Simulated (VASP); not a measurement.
# HfFe3Si2: a set of VASP runs, part 3 of 5

Aim: see what HfFe3Si2 gives as the level of theory, the job and the settings change. The cell is invented: it takes the structure of a Materials Project entry for FeGe (space group 191 there), with some of its atoms replaced by other elements, volume scaled by an estimate. It may not be a known or stable phase. Left out of this account: 3 further runs (ase eos and density of states: it ended without a result to show; orbitals: starting orbitals for a run that is left out).

VASP 6.6.1, plane waves and PAW; the level of theory is named at each step.

Still holding for the runs below: The magnetic state follows from one typed start and may not be the lowest.

So far, pressure (GPa): step 2 (relaxation of the start cell) 0.0205; step 3 (k-mesh 6×6×7) -0.0480.

## Step 4: Reference run

Level of this step: PBE, spin-polarised from a ferromagnetic start; plane waves and PAW (Hf_pv, Fe, Si); invented cell (VASP).

A single point writes out density, ELF and potential.

INCAR

```
SYSTEM = HfFe3Si2
PREC = Accurate
ENCUT = 400
EDIFF = 1E-06
NELM = 100
ISMEAR = -1
SIGMA = 0.05
LREAL = .FALSE.
ALGO = Normal
GGA = PE
ISPIN = 2
MAGMOM = 0 3 3 3 0 0
LMAXMIX = 4
LORBIT = 11
LWAVE = .FALSE.
LCHARG = .TRUE.
ISIF = 2
LELF = .TRUE.
LVHAR = .TRUE.
```

POSCAR

```
HfFe3Si2
1.0
    5.1284355488      0.0000000472      0.0000000000
   -2.5642171927      4.4413553171      0.0000000000
    0.0000000000      0.0000000000      3.6629653432
Hf Fe Si
1 3 2
Direct
    0.0000000000      0.0000000000      0.0000000000
    0.5000000000      0.0000000000      0.0000000000
    0.5000000000      0.5000000000      0.0000000000
    0.0000000000      0.5000000000      0.0000000000
    0.3333333300      0.6666666700      0.5000000000
    0.6666666700      0.3333333300      0.5000000000
```

KPOINTS

```
Automatic mesh
0
Gamma
6 6 7
0 0 0
```

Potentials, in the order of the species: Hf_pv, Fe and Si (PBE family, release 64).

The run is started by

```console
$ mpirun -np 2 vasp_std
```

The program printed:

```text
[banner, memory and clock lines left out]
running    2 mpi-ranks, on    1 nodes
 distrk:  each k-point on    2 cores,    1 groups
 distr:  one band on    1 cores,    2 groups

 POSCAR found type information on POSCAR HfFeSi
 POSCAR found :  3 types and       6 ions
 LDA part: xc-table for (Slater+PW92), standard interpolation
 POSCAR, INCAR and KPOINTS ok, starting setup
 FFT: planning ... GRIDC
 FFT: planning ... GRID_SOFT
 FFT: planning ... GRID
 WAVECAR not read
 entering main loop
       N       E                     dE             d eps       ncg     rms          rms(c)
DAV:   1     0.267933487109E+03    0.26793E+03   -0.15398E+04  3360   0.122E+03
DAV:   2    -0.286845898035E+02   -0.29662E+03   -0.28422E+03  3360   0.345E+02
DAV:   3    -0.491432620300E+02   -0.20459E+02   -0.19067E+02  4150   0.963E+01
DAV:   4    -0.502853750745E+02   -0.11421E+01   -0.11271E+01  4848   0.217E+01
DAV:   5    -0.503184543050E+02   -0.33079E-01   -0.33062E-01  4514   0.351E+00    0.599E+01
DAV:   6    -0.543855469132E+02   -0.40671E+01   -0.72848E+01  5028   0.976E+01    0.269E+01
DAV:   7    -0.511508518951E+02    0.32347E+01   -0.10417E+02  5262   0.102E+02    0.449E+01
DAV:   8    -0.470560796908E+02    0.40948E+01   -0.14898E+01  5288   0.339E+01    0.137E+01
DAV:   9    -0.466564428531E+02    0.39964E+00   -0.13486E+00  5068   0.103E+01    0.362E+00
DAV:  10    -0.466369390108E+02    0.19504E-01   -0.23302E-01  5200   0.350E+00    0.293E+00
DAV:  11    -0.466667083428E+02   -0.29769E-01   -0.10292E-01  5360   0.184E+00    0.181E+00
DAV:  12    -0.466693546765E+02   -0.26463E-02   -0.21885E-02  5030   0.108E+00    0.124E+00
DAV:  13    -0.466679600871E+02    0.13946E-02   -0.21161E-02  5132   0.758E-01    0.678E-01
DAV:  14    -0.466703247915E+02   -0.23647E-02   -0.16114E-02  5110   0.716E-01    0.284E-01
DAV:  15    -0.466712013688E+02   -0.87658E-03   -0.58155E-03  4868   0.494E-01    0.113E-01
DAV:  16    -0.466712691082E+02   -0.67739E-04   -0.43822E-04  4130   0.168E-01    0.723E-02
DAV:  17    -0.466712895230E+02   -0.20415E-04   -0.12248E-04  3954   0.479E-02    0.490E-02
DAV:  18    -0.466713013016E+02   -0.11779E-04   -0.30376E-05  5130   0.400E-02    0.240E-02
DAV:  19    -0.466713039711E+02   -0.26695E-05   -0.35020E-05  5140   0.434E-02    0.889E-03
DAV:  20    -0.466713044817E+02   -0.51067E-06   -0.23945E-06  2782   0.106E-02
   1 F= -.46671304E+02 E0= -.46645839E+02  d E =-.509307E-01  mag=     1.8346
```

It took 52 s on 2 MPI ranks of AMD EPYC 9R14 (Zen 4), shared host; peak memory 0.33 GiB; 1.7 min of CPU time.

OUTCAR, selected parts (step 4):

```text
  LATTYP: Found a hexagonal cell.
 ALAT       =     5.1284355488
 C/A-ratio  =     0.7142461494

The static configuration has the point symmetry D_6h.

 Found     28 irreducible k-points:

   ENCUT  =  400.0 eV  29.40 Ry    5.42 a.u.   8.36  8.36  5.97*2*pi/ulx,y,z

   NELECT =      42.0000    total number of electrons

 E-fermi :   7.0250

 spin component 1
 k-point     1 :       0.0000    0.0000    0.0000
  band No.  band energies     occupation
    ...
     19       6.0112      1.00000
     20       6.3893      1.00000
     21       6.3893      1.00000
     22       6.4254      0.99999
     23       6.6528      0.99941
     24       7.7654      0.00000
     25       8.7680      0.00000
     26       8.7680      0.00000
     27      10.5799      0.00000
     28      10.5799      0.00000
    ...

 k-point     2 :       0.1667   -0.0000    0.0000
  band No.  band energies     occupation
    ...
     17       5.7749      1.00000
     18       5.8751      1.00000
     19       6.0375      1.00000
     20       6.2768      1.00000
     21       6.4137      1.00000
     22       7.0727      0.27789
     23       7.1972      0.03090
     24       7.8671      0.00000
     25       8.7903      0.00000
     26       8.8080      0.00000
    ...

 k-point     3 :       0.3333    0.0000    0.0000
  band No.  band energies     occupation
    ...
     17       5.5427      1.00000
     18       5.6631      1.00000
     19       5.9373      1.00000
     20       6.3250      1.00000
     21       6.4292      0.99999
     22       7.3693      0.00102
     23       7.6745      0.00000
     24       8.1252      0.00000
     25       8.8358      0.00000
     26       9.0996      0.00000
    ...

 k-point     4 :       0.5000    0.0000    0.0000
  band No.  band energies     occupation
    ...
     17       5.4474      1.00000
     18       5.5410      1.00000
     19       5.6531      1.00000
     20       6.4378      0.99999
     21       6.5094      0.99997
     22       7.2628      0.00851
     23       7.8254      0.00000
     24       8.2487      0.00000
     25       8.8212      0.00000
     26       9.7341      0.00000
    ...

  Total       -0.0575810     -0.0575809      0.0287205     -0.0000000      0.0000000      0.0000000
  in kB       -1.1057481     -1.1057480      0.5515312     -0.0000002      0.0000000      0.0000000
  external PRESSURE =      -0.5533216 kB  Pullay stress =       0.0000000 kB

  energy-cutoff  :      400.00
  volume of cell :       83.43
      direct lattice vectors                 reciprocal lattice vectors
     5.128435549  0.000000047  0.000000000     0.194991238  0.112578222  0.000000000
    -2.564217193  4.441355317  0.000000000    -0.000000002  0.225156495  0.000000000
     0.000000000  0.000000000  3.662965343     0.000000000  0.000000000  0.273002856

 POSITION                                       TOTAL-FORCE (eV/Angst)
 -----------------------------------------------------------------------------------
      0.00000      0.00000      0.00000        -0.000000      0.000000     -0.000000
      2.56422      0.00000      0.00000        -0.000000      0.000000     -0.000000
      1.28211      2.22068      0.00000        -0.000000      0.000000     -0.000000
     -1.28211      2.22068      0.00000        -0.000000      0.000000     -0.000000
      0.00000      2.96090      1.83148         0.000000     -0.000000      0.000000
      2.56422      1.48045      1.83148        -0.000000      0.000000     -0.000000
 -----------------------------------------------------------------------------------
    total drift:                                0.000000      0.000000     -0.000000

  FREE ENERGIE OF THE ION-ELECTRON SYSTEM (eV)
  ---------------------------------------------------
  free  energy   TOTEN  =       -46.6713044817 eV

  energy  without entropy=      -46.6203737998  energy(sigma->0) =      -46.64583914

 total charge
# of ion       s       p       d       tot
------------------------------------------
    1        0.424   6.405   1.574   8.403
    2        0.498   0.590   6.536   7.624
    3        0.498   0.590   6.536   7.624
    4        0.498   0.590   6.536   7.624
    5        0.747   0.869   0.000   1.616
    6        0.747   0.869   0.000   1.616
--------------------------------------------------
tot          3.411   9.914  21.183  34.508

 magnetization (x)
# of ion       s       p       d       tot
------------------------------------------
    1       -0.014  -0.025  -0.220  -0.259
    2       -0.000  -0.001   0.753   0.751
    3       -0.000  -0.001   0.753   0.751
    4       -0.000  -0.001   0.753   0.751
    5       -0.008  -0.019   0.000  -0.027
    6       -0.008  -0.019   0.000  -0.027
--------------------------------------------------
tot         -0.031  -0.067   2.040   1.942

[... 3 parts as in an earlier step ...]

[... 11 further parts left out ...]
```

With spin, VASP writes an ELF for each channel.

Numbers from this step:

```
electronic steps        : 20
energy at zero smearing : -46.65 eV
pressure                : -0.05533 GPa
```

Spin density in the ab plane at fractional z = 0.000, with atoms of Hf and Fe within 0.2 Å of it.

Values in e/Å³, 13 rows by 14 columns, each cell a mean:
```
0.0 0.0 0.0 0.0 0.0 0.2 0.8 0.7 0.2 0.0 0.0 0.0 0.0 0.0
0.0 0.0 0.0 0.0 0.0 0.1 0.3 0.1 0.0 0.0 0.0 0.0 0.0 0.0
0.0 0.0 0.0 0.0 0.0 0.0 0.0 0.0 0.0 0.0 0.0 0.0 0.0 0.0
0.0 0.0 0.0 0.0 0.0 0.0 0.0 0.0 0.0 0.0 0.0 0.0 0.0 0.0
0.2 0.2 0.1 0.0 0.0 0.0 0.1 0.1 0.2 0.1 0.0 0.0 0.0 0.0
0.8 0.6 0.2 0.0 0.0 0.1 0.5 0.8 0.5 0.1 0.0 0.0 0.0 0.3
1.0 0.3 0.0 0.0 0.0 0.2 0.8 1.0 0.4 0.1 0.0 0.0 0.3 0.9
0.3 0.0 0.0 0.0 0.0 0.2 0.5 0.3 0.1 0.0 0.0 0.1 0.3 0.5
0.0 0.0 0.0 0.0 0.0 0.0 0.0 0.0 0.0 0.0 0.0 0.0 0.0 0.0
0.0 0.0 0.0 0.0 0.0 0.0 0.0 0.0 0.0 0.0 0.0 0.0 0.0 0.0
0.0 0.0 0.0 0.0 0.0 0.0 0.0 0.1 0.1 0.0 0.0 0.0 0.0 0.0
0.0 0.0 0.0 0.0 0.0 0.0 0.1 0.5 0.4 0.1 0.0 0.0 0.0 0.0
0.0 0.0 0.0 0.0 0.0 0.1 0.7 1.1 0.5 0.1 0.0 0.0 0.0 0.0
```
Columns run along a (5.1 Å), rows up along b (5.1 Å). Atoms in or near the plane, at fractional coordinates: Hf at (0.00, 0.00), Fe at (0.50, 0.00), Fe at (0.50, 0.50), Fe at (0.00, 0.50).

ELF of up spins in the ab plane at fractional z = 0.000, with atoms of Hf and Fe within 0.2 Å of it. It is the smooth field of the valence electrons, not physical close to the nuclei.

Ten even steps from '0' (0.00) to '9' (0.48), each cell a mean:
```
28655100255781
96664112575799
56775446775566
65456555466555
21245431146765
00245300025630
00364100036410
13674100355310
66766424565434
55456666546666
89856853335865
56965510025569
04956300046592
```
Columns run along a (5.1 Å), rows up along b (5.1 Å). Atoms in or near the plane, at fractional coordinates: Hf at (0.00, 0.00), Fe at (0.50, 0.00), Fe at (0.50, 0.50), Fe at (0.00, 0.50).

Valence density in the ab plane at fractional z = 0.000, with atoms of Hf and Fe within 0.2 Å of it. It is the smooth field of the valence electrons, not physical close to the nuclei.

Values in e/Å³, 13 rows by 14 columns, each cell a mean:
```
3.2 1.9 0.7 0.4 0.6 2.5 5.7 5.1 1.9 0.5 0.4 0.9 2.3 3.3
1.5 0.6 0.3 0.3 0.5 1.3 2.0 1.1 0.5 0.3 0.4 0.9 1.8 2.2
0.4 0.3 0.3 0.3 0.4 0.4 0.4 0.4 0.3 0.3 0.4 0.5 0.7 0.7
0.5 0.5 0.4 0.4 0.3 0.3 0.3 0.4 0.5 0.5 0.4 0.3 0.3 0.4
1.9 1.9 0.9 0.4 0.3 0.3 0.6 1.6 2.0 1.1 0.4 0.3 0.4 0.7
6.2 4.2 1.2 0.4 0.3 0.8 3.2 6.1 4.3 1.3 0.4 0.4 0.8 3.2
7.2 3.1 0.7 0.4 0.5 2.0 6.2 7.2 3.1 0.7 0.3 0.5 2.0 6.2
2.9 0.9 0.4 0.3 0.6 2.3 4.0 2.7 0.8 0.4 0.3 0.6 2.1 3.9
0.6 0.4 0.3 0.4 0.5 0.9 0.9 0.5 0.3 0.3 0.3 0.4 0.8 1.0
0.4 0.4 0.4 0.4 0.4 0.4 0.4 0.3 0.3 0.3 0.3 0.3 0.4 0.4
1.1 1.3 1.0 0.5 0.3 0.3 0.4 0.7 0.9 0.6 0.4 0.3 0.3 0.5
2.9 2.8 1.6 0.6 0.3 0.5 1.5 3.6 3.2 1.2 0.4 0.3 0.7 1.8
3.5 3.0 1.4 0.5 0.5 1.6 5.2 7.6 4.3 1.2 0.4 0.5 1.7 3.2
```
Columns run along a (5.1 Å), rows up along b (5.1 Å). Atoms in or near the plane, at fractional coordinates: Hf at (0.00, 0.00), Fe at (0.50, 0.00), Fe at (0.50, 0.50), Fe at (0.00, 0.50).

In this run the pressure is -0.06 GPa, small enough to go on.

(Part 3 of 5 ends here.)

[Lines on the potential files, build, host, timing and source positions are cut from VASP's logs without a mark.]

[Logs are printed without paths, hosts, clocks, repeated set-up lines and the standing remarks that a program may print on its own settings, such as how far it seeks lower states.]

[Hosts, paths, dates, database ids (printed as entryN), source tags and the programs' standing remarks are cut or masked in the printed files.]

[A measured line is paired with the nearest computed mode of its activity, which favours agreement.]

[In band tables of VASP the shares of atoms and orbitals are scaled to a sum of 1 inside the atoms' spheres.]
